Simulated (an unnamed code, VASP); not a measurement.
# HfS2: VASP beside the unnamed code

One calculation is typed for both programs; each brings its own data sets. How far apart do they land? The cell is taken from a series of runs on this material, whose earlier steps may have relaxed, scaled, displaced or heated it; both programs get it as it stands.

Method: plane waves, with VASP 6.6.1 beside it; PBEsol with D3(BJ), in the unnamed code.

**1. The structure**

The structure is trigonal, space group P-3m1 (No. 164). Conventional cell: a = 3.495 Å, b = 3.495 Å, c = 5.400 Å, α = 90.00°, β = 90.00°, γ = 120.00°. Nearest to S lie 3 Hf at 2.50 Å. Hf has 6 S at 2.50 Å nearest. Farther neighbours and most contacts between anions are not listed.

Coordinates:

```cif
data_structure
_symmetry_space_group_name_H-M 'P-3m1'
_symmetry_Int_Tables_number 164
_cell_length_a 3.4954
_cell_length_b 3.4954
_cell_length_c 5.3996
_cell_angle_alpha 90.000
_cell_angle_beta 90.000
_cell_angle_gamma 120.000
_cell_volume 57.13
loop_
_atom_site_label
_atom_site_type_symbol
_atom_site_symmetry_multiplicity
_atom_site_Wyckoff_symbol
_atom_site_fract_x
_atom_site_fract_y
_atom_site_fract_z
_atom_site_occupancy
S1 S 2 d 0.66667 0.33333 0.72746 1
Hf1 Hf 1 a 0.00000 0.00000 0.00000 1
```

**2. The unnamed code: zone-centre phonons, PBEsol with D3(BJ)**

The unnamed code runs on its PAW soft_1 files.

Second derivatives magnify differences that forces hide, and they need a tight electronic threshold.

The input, input.yaml:

```yaml
crystal:
  lattice:
    - [3.495448473, 0.0, 0.0]
    - [-1.7477242365, 3.0271471753, 0.0]
    - [0.0, 0.0, 5.3995920405]
  atoms:
    - { symbol: S, position: [0.6666666667, 0.3333333333, 0.727462006] }
    - { symbol: S, position: [0.3333333333, 0.6666666667, 0.272537994] }
    - { symbol: Hf, position: [0.0, 0.0, 0.0] }
kpoints:
  mp_grid: { grid: [15, 15, 8] }
hamiltonian:
  xc: pbesol
  dispersion: d3bj
  pseudopotentials: { kind: paw, paw: { folder: soft_1 }, xc_functional: pbe }
scf:
  occupations: { method: gaussian, width: 0.02 }
output:
  eigenvalues: true
phonons:
  method: dfpt
```

The run is started by

```bash
$ dft run input.yaml --threads 4 --pin off --max-ram 10240MiB --backend cpu --events-out ev --progress --plain --runs-dir out
```

Numbers of over 12 decimals in the logs are rounded to 6 here.

Output:

```text
Engine: dft, x86_64-unknown-linux-gnu
Pseudopotentials: kind: paw
Pseudopotential: S, paw, valence charge 6, recommended cutoff 420 eV (normal), soft_1/S.paw
Pseudopotential: Hf, paw, valence charge 26, recommended cutoff 420 eV (normal), soft_1/Hf.paw
Functional definition: PBEsol
  exchange = pbesol_x
  correlation = pbesol_c
Crystal: 3 atoms, lattice volume = 57.134 Å³
Basis set: ecut = 420 eV, 1105 PW (Γ), exchange–correlation on 48×48×80 points (8 copies of the dense FFT grid, shifted against one another)
Bands: 23, of which v1, the nominal top of the filled ones, is band 19 counted from 1 (18 counted from 0)
Symmetry: 12 space group operations
k-points: 488 of 1800 (irreducible under 2 space group operations, time reversal used)
Non-local potential: S, projectors of the file, l = 0: 2, l = 1: 2, l = 2: 1
Non-local potential: Hf, projectors of the file, l = 0: 3, l = 1: 2, l = 2: 2, l = 3: 3
PAW form: soft (Blöchl's): semilocal exchange-correlation on the pseudo side does not see the compensation charge
PAW frozen core: S, regenerated for the run's functional, and the local potential with it (the file was generated under x = pbe(κ = 0.804, μ = 0.219515), c = pbe(β = 0.066725))
PAW frozen core: Hf, regenerated for the run's functional, and the local potential with it (the file was generated under x = pbe(κ = 0.804, μ = 0.219515), c = pbe(β = 0.066725))
PAW one-centre angular grid: S, 110 points (default); XC on 64 Gauss nodes
PAW one-centre angular grid: Hf, 590 points (default); XC on 64 Gauss nodes
Initial density: superposition of atomic densities (chi_scale 0.1, normalization cell, long waves kept (reshape's long-wave potential 0.04 eV rms))
Initial wavefunctions: pseudopotential atomic-orbital guess
Functional: x = pbesol(κ = 0.804, μ = 0.123457), c = pbesol(β = 0.046)
SCF iter   1: F=—  HF=-17376.519776 eV  |F-HF|=—  |Δ(HF+E_count)|=         —  Δρ=7.57e-2  dr2=1.08e1  ethr=3.10e-3  ⟨swp⟩=6.1  Hψ=53303  notcnv=0
preconditioner: auto → Resta (q_TF=auto, 2.549 Å⁻¹)  ε∞=5.6  [insulator: Δε(μ)=0.020 eV  Ē_g=12.528 eV  σ=0.020 eV  W_gap=0.53  n_scr=22 (ndim 8)  ℏωp=26.9 eV  f_vac=0.000  D(μ)=0.53/eV (n_scr^D=2)  ε∞_Penn≈5.6]
SCF iter   2: F=—  HF=-17374.766101 eV  |F-HF|=—  |Δ(HF+E_count)|=    1.75e0  Δρ=3.32e-2  dr2=2.18e0  ethr=3.10e-3  ⟨swp⟩=4.0  Hψ=28552  notcnv=0  defer=7
preconditioner: auto → Kerker (q_TF=auto, 2.549 Å⁻¹)  [metal: Δε(μ)=0.007 eV  Ē_g=12.040 eV  σ=0.020 eV  W_gap=0.20  n_scr=22 (ndim 8)  ℏωp=26.9 eV  f_vac=0.000  D(μ)=0.45/eV (n_scr^D=2)]
SCF iter   3: F=—  HF=-17374.329656 eV  |F-HF|=—  |Δ(HF+E_count)|=   4.36e-1  Δρ=9.22e-3  dr2=9.52e-2  ethr=3.10e-3  ⟨swp⟩=3.1  Hψ=21495  notcnv=0  defer=7
SCF iter   4: F=—  HF=-17374.285698 eV  |F-HF|=—  |Δ(HF+E_count)|=   4.40e-2  Δρ=6.26e-3  dr2=2.27e-2  ethr=2.51e-4  ⟨swp⟩=3.0  Hψ=25607  notcnv=0
SCF iter   5: F=—  HF=-17374.284209 eV  |F-HF|=—  |Δ(HF+E_count)|=   1.49e-3  Δρ=1.38e-3  dr2=1.33e-3  ethr=5.98e-5  ⟨swp⟩=3.0  Hψ=22334  notcnv=0
SCF iter   6: F=—  HF=-17374.284194 eV  |F-HF|=—  |Δ(HF+E_count)|=   1.49e-5  Δρ=5.65e-4  dr2=3.21e-4  ethr=3.51e-6  ⟨swp⟩=2.0  Hψ=17650  notcnv=0
SCF iter   7: F=—  HF=-17374.284305 eV  |F-HF|=—  |Δ(HF+E_count)|=   1.11e-4  Δρ=1.97e-4  dr2=3.98e-5  ethr=8.44e-7  ⟨swp⟩=2.5  Hψ=19492  notcnv=0
SCF iter   8: F=—  HF=-17374.284321 eV  |F-HF|=—  |Δ(HF+E_count)|=   1.62e-5  Δρ=5.47e-5  dr2=2.88e-6  ethr=1.05e-7  ⟨swp⟩=2.0  Hψ=18487  notcnv=0
SCF iter   9: F=—  HF=-17374.284322 eV  |F-HF|=—  |Δ(HF+E_count)|=   1.17e-6  Δρ=1.81e-5  dr2=2.97e-7  ethr=7.59e-9  ⟨swp⟩=2.2  Hψ=18756  notcnv=0
SCF iter  10: F=—  HF=-17374.284323 eV  |F-HF|=—  |Δ(HF+E_count)|=   8.42e-8  Δρ=4.51e-6  dr2=1.93e-8  ethr=7.80e-10  ⟨swp⟩=2.0  Hψ=18473  notcnv=0
SCF iter  11: F=—  HF=-17374.284323 eV  |F-HF|=—  |Δ(HF+E_count)|=   1.24e-9  Δρ=1.64e-6  dr2=1.82e-9  ethr=5.07e-11  ⟨swp⟩=2.1  Hψ=19731  notcnv=0
SCF iter  12: F=—  HF=-17374.284323 eV  |F-HF|=—  |Δ(HF+E_count)|=  8.51e-10  Δρ=2.60e-7  dr2=3.26e-11  ethr=4.78e-12  ⟨swp⟩=2.0  Hψ=14913  notcnv=0
SCF iter  13: F=-17374.284323 eV  HF=-17374.284323 eV  |F-HF|=3.64e-12  |Δ(HF+E_count)|=  1.46e-11  Δρ=7.03e-8  dr2=1.84e-12  ethr=1.00e-12  ⟨swp⟩=7.2  Hψ=59727  notcnv=0
the search or the solves at the SCF's close seem to have found levels that the self-consistency loop had missed (the run counts 3). By its estimate they hold under 1e-12 electrons; where the run keeps them, the occupations were computed again with them
SCF 1 converged in 13 iterations: F = -17374.284323 eV  dr2 = 1.84e-12
  greatest PAW one-centre occupation: 0.998 electrons in one spin orbital (limit 2), on the Hf atom at site 2 (counted from 0), in its partial waves of l = 0
DFPT response loops at Γ: preconditioner auto → Kerker (q_TF=auto, 2.549 Å⁻¹) (partly filled bands, converged f_vac=0.011); β = 1.00, the filter's whole step (`scf.mixing.beta` (0.50) is not read by the response loops under this deck's `scf.mixing.preconditioner`; to damp them name `kerker` or `kerker_dos`, under which they read `scf.mixing.beta`, and type it under 1.00, their step now; both keys bind the ground state too); Broyden in place of MSR1
SCF converged after 13 iterations
Free energy (F): -17374.284323 eV
Harris-Foulkes:  -17374.284323 eV  (|F-HF|=3.64e-12)
Internal energy: -17374.284322 eV  (E = F + TS)
E sigma→0 (E₀):  -17374.284322 eV
Entropy (-TS):   -0.000000 eV (-0.000 meV/atom)
Fermi energy:    11.493314 eV
--- Per-component energies (eV) ---
  E_band       = -137.233396
  E_kinetic    = 621.836522
  E_local      = -8722.695371  (includes V_loc(G=0)·N_el)
  E_nonlocal   = 137.647880
  E_hartree    = 4165.701170
  E_xc         = -442.122352
  E_vxc        = -421.786980  (∫ρ·V_xc dr)
  E_paw        = -8762.204341  (= ΣΔE_a)
  E_vpaw       = -83.637764  (= ΣTr[D̂ρ^β])
  E_aug_tail   = 0.000080  (compensation charges beyond the density's cutoff)
  E_ewald      = -4372.745083
  E_disp       = -1.077783  (pairwise vdW)
  E_core_change = 1.374955  (= ΣΔE_core)
  E_smearing   = -0.000000  (= −TS)
  E_closure    = 0.000000  (closes the sum)
  Σ components = -17374.284323   (vs F -17374.284323, Δ=0.00e0)
--- Band table (eV; the first three rows and the last of 488) ---
  k-point 0: bands = [... 15 lower, 8.0182, 11.0040, 11.0040, 11.4474, 12.8751, 12.8751, 13.2223, 15.9290]
  k-point 1: bands = [... 15 lower, 8.0356, 10.9404, 10.9404, 10.9920, 12.8570, 12.8570, 13.3938, 16.0684]
  k-point 2: bands = [... 15 lower, 8.0793, 10.0534, 10.7922, 10.7922, 12.8120, 12.8120, 13.5869, 16.4281]
  k-point 487: bands = [... 15 lower, 7.4694, 8.1482, 8.5250, 9.4157, 13.2234, 13.9672, 15.4897, 16.4238]
--- Phonons (Γ-DFPT): 4 representative perturbations + reference, on 488 of 1800 k-points (Σ response iterations 15) ---
  k mesh reduced under 2 symmetry operations, with k and −k counted as one. Each operation leaves every solved perturbation unchanged. A smaller set is not used because it would not reduce the number of displacements times k-points to solve
  ASR residual: 3.152e-5 → 0.000e0 eV/Å²; symmetrization residual: 3.685e-5 eV/Å²
  pairwise dispersion correction: d3bj (s6 = 1.0, s8 = 2.9491, a1 = 0.4466, a2_bohr = 6.1742), with the weights of each atom's references fixed at the reference crystal's, and the forces and stress that the weights' published response gives there kept as a pressure on the atom's counted neighbours (hamiltonian.dispersion)
  ASR residual per site (eV/Å²): 1.86e-5 1.86e-5 3.15e-5
  Γ frequencies (cm⁻¹): 0.00 0.00 0.00 168.74 168.74 270.29 270.29 323.19 359.32
  non-analytic LO–TO correction: not included (Born effective charges unavailable; polar crystals: no LO–TO splitting at Γ)
```

Wall time 55 s (4 threads of Intel Xeon Platinum 8375C at 2.90GHz (Ice Lake), shared host); peak memory 2 GiB.

In the SCF lines HF is the Harris–Foulkes energy and dr2 the Hartree energy of the density residual, in eV; the loop may stop once dr2 is under the threshold and the program's other checks hold. Hψ counts applications of the Hamiltonian.

(Continued in part 2 of 2.)

[Lines on the potential files, build, host, timing and source positions are cut from VASP's logs without a mark.]

[Logs are printed without paths, hosts, clocks, repeated set-up lines and the standing remarks that a program may print on its own settings, such as how far it seeks lower states.]

[Hosts, paths, dates, database ids (printed as entryN), source tags and the programs' standing remarks are cut or masked in the printed files.]

[VASP runs that did not converge can be left out without a line of their own.]
